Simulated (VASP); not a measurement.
# GaAs: molecular dynamics with a thermostat

GaAs, F-43m (no. 216), 8 atoms in the cell. PBE, molecular dynamics; PAW potentials As, Ga (PBE set).

Ensemble: NVT; Temperature set (K): 1000.

## Input

INCAR:
```
SYSTEM = GaAs
GGA      = PE             ! functional
PREC     = Normal         ! precision mode
ENCUT    = 210            ! plane-wave cutoff, eV
EDIFF    = 1E-5           ! SCF threshold, eV
NELMIN   = 4            
NELM     = 60             ! most SCF steps
ALGO     = Normal         ! electronic algorithm
LREAL    = Auto         
LASPH    = .True.         ! aspherical terms in the spheres
ISMEAR   = 0              ! smearing method
SIGMA    = 0.05           ! smearing width, eV
ISYM     = 0            
LWAVE    = .False.        ! write WAVECAR
LCHARG   = .False.        ! write CHGCAR
IBRION   = 0              ! ionic algorithm
NSW      = 80             ! ionic steps
POTIM    = 3.0            ! step
TEBEG    = 1000         
TEEND    = 1000         
ISIF     = 2              ! what is computed and relaxed
MDALGO   = 1            
ANDERSEN_PROB= 0.05         
RANDOM_SEED= 682424 0 0   
KPAR     = 2             
```

KPOINTS:
```
k-points
0
Monkhorst-Pack
  2 2 2
```

POSCAR:
```
GaAs
1.0
    5.6537000000      0.0000000000      0.0000000000
    0.0000000000      5.6537000000      0.0000000000
    0.0000000000      0.0000000000      5.6537000000
As Ga
4 4
Direct
    0.2500000000      0.2500000000      0.2500000000
    0.2500000000      0.7500000000      0.7500000000
    0.7500000000      0.2500000000      0.7500000000
    0.7500000000      0.7500000000      0.2500000000
    0.0000000000      0.0000000000      0.0000000000
    0.0000000000      0.5000000000      0.5000000000
    0.5000000000      0.0000000000      0.5000000000
    0.5000000000      0.5000000000      0.0000000000
```

Commands:
```
cat potpaw_PBE.64/As/POTCAR potpaw_PBE.64/Ga/POTCAR > POTCAR
mpirun -np 2 vasp_std > vasp.out
```

## Result

- Mean temperature (K): 820
- Rise of the mean potential energy above the start (meV/atom): 107.2
- Electronic steps per ionic step after the first: 4.3

Course of the run:

| Time (fs) | Temperature (K) | Potential energy less the first (meV/atom) |
|---|---|---|
| 3 | 1000 | 0.0 |
| 21 | 589 | 46.7 |
| 39 | 203 | 90.5 |
| 57 | 707 | 59.9 |
| 75 | 1186 | 40.0 |
| 93 | 878 | 91.9 |
| 111 | 893 | 143.7 |
| 132 | 956 | 142.4 |
| 150 | 949 | 133.8 |
| 168 | 1022 | 124.9 |
| 186 | 414 | 160.3 |
| 204 | 670 | 158.6 |
| 222 | 918 | 130.4 |
| 240 | 933 | 147.6 |

REPORT:
```
MDALGO =   1
         ANDERSEN_PROB =  0.05000000
               SCALING =       0
                 CNEXP =     9.000   14.000
           RANDOM_SEED =            682424                0                0

   original number of atomic DOF:         21
   number of independent constraints:      0
   number of active DOF:                  21

========================================
         MD step No.       1
========================================

  Atomic velocities initialized by STEP_tb

  >Energies
                    E_tot             E_pot             E_kin               EPS                ES
   e_b>   -0.31472195E+02   -0.32377020E+02    0.90482545E+00    0.00000000E+00    0.00000000E+00

  >Temperature
               T_sim     T_inst
   tmprt>   1000.000   1000.000

  >Thermostat, num. of collisions:                0

           RANDOM_SEED =            682424              102                0

[... steps left out ...]

========================================
         MD step No.      80
========================================

  >Energies
                    E_tot             E_pot             E_kin               EPS                ES
   e_b>   -0.30351850E+02   -0.31195852E+02    0.84400200E+00    0.00000000E+00    0.00000000E+00

  >Temperature
               T_sim     T_inst
   tmprt>   1000.000    932.779

  >Thermostat, num. of collisions:                0

           RANDOM_SEED =            682424             5000                0
```

OSZICAR:
```
N       E                     dE             d eps       ncg     rms          rms(c)
DAV:   1     0.789152768124E+02    0.78915E+02   -0.72840E+03   168   0.620E+02
DAV:   2    -0.264847211704E+02   -0.10540E+03   -0.99358E+02   209   0.135E+02
DAV:   3    -0.330680104599E+02   -0.65833E+01   -0.65357E+01   206   0.369E+01
DAV:   4    -0.331654639169E+02   -0.97453E-01   -0.97327E-01   209   0.458E+00
DAV:   5    -0.331667092952E+02   -0.12454E-02   -0.12453E-02   193   0.479E-01    0.791E+00
DAV:   6    -0.325220265099E+02    0.64468E+00   -0.96294E-01   208   0.382E+00    0.467E+00
DAV:   7    -0.323765225210E+02    0.14550E+00   -0.59036E-01   240   0.314E+00    0.111E+00
DAV:   8    -0.323751845893E+02    0.13379E-02   -0.51355E-02   235   0.101E+00    0.208E-01
DAV:   9    -0.323766833801E+02   -0.14988E-02   -0.29161E-03   193   0.302E-01    0.866E-02
DAV:  10    -0.323769699120E+02   -0.28653E-03   -0.33843E-04   208   0.101E-01    0.190E-02
DAV:  11    -0.323770210533E+02   -0.51141E-04   -0.11773E-04   193   0.513E-02    0.174E-02
DAV:  12    -0.323770200316E+02    0.10217E-05   -0.73510E-06   134   0.138E-02
[... left out ...]
     77 T=  1089. E= -.30350665E+02 F= -.31335742E+02 E0= -.31335742E+02  EK= 0.98508E+00 SP= 0.00E+00 SK= 0.00E+00
     79 T=   987. E= -.30352442E+02 F= -.31245643E+02 E0= -.31245643E+02  EK= 0.89320E+00 SP= 0.00E+00 SK= 0.00E+00
[... last step whole ...]
       N       E                     dE             d eps       ncg     rms          rms(c)
DAV:   1    -0.311958204802E+02    0.49830E-01   -0.12165E-04   262   0.123E+00    0.136E-02
DAV:   2    -0.311958551464E+02   -0.34666E-04   -0.38602E-04   198   0.977E-02    0.178E-02
DAV:   3    -0.311958539694E+02    0.11770E-05   -0.44885E-06   144   0.122E-02    0.134E-02
DAV:   4    -0.311958523204E+02    0.16489E-05   -0.61580E-06   134   0.139E-02
     80 T=   933. E= -.30351850E+02 F= -.31195852E+02 E0= -.31195852E+02  EK= 0.84400E+00 SP= 0.00E+00 SK= 0.00E+00
```

Limits: 240 fs of 8 atoms are too short for converged averages.

VASP 6.6.1 took 200 s on 2 cores (Intel Xeon Platinum 8488C (Sapphire Rapids)), a shared host.
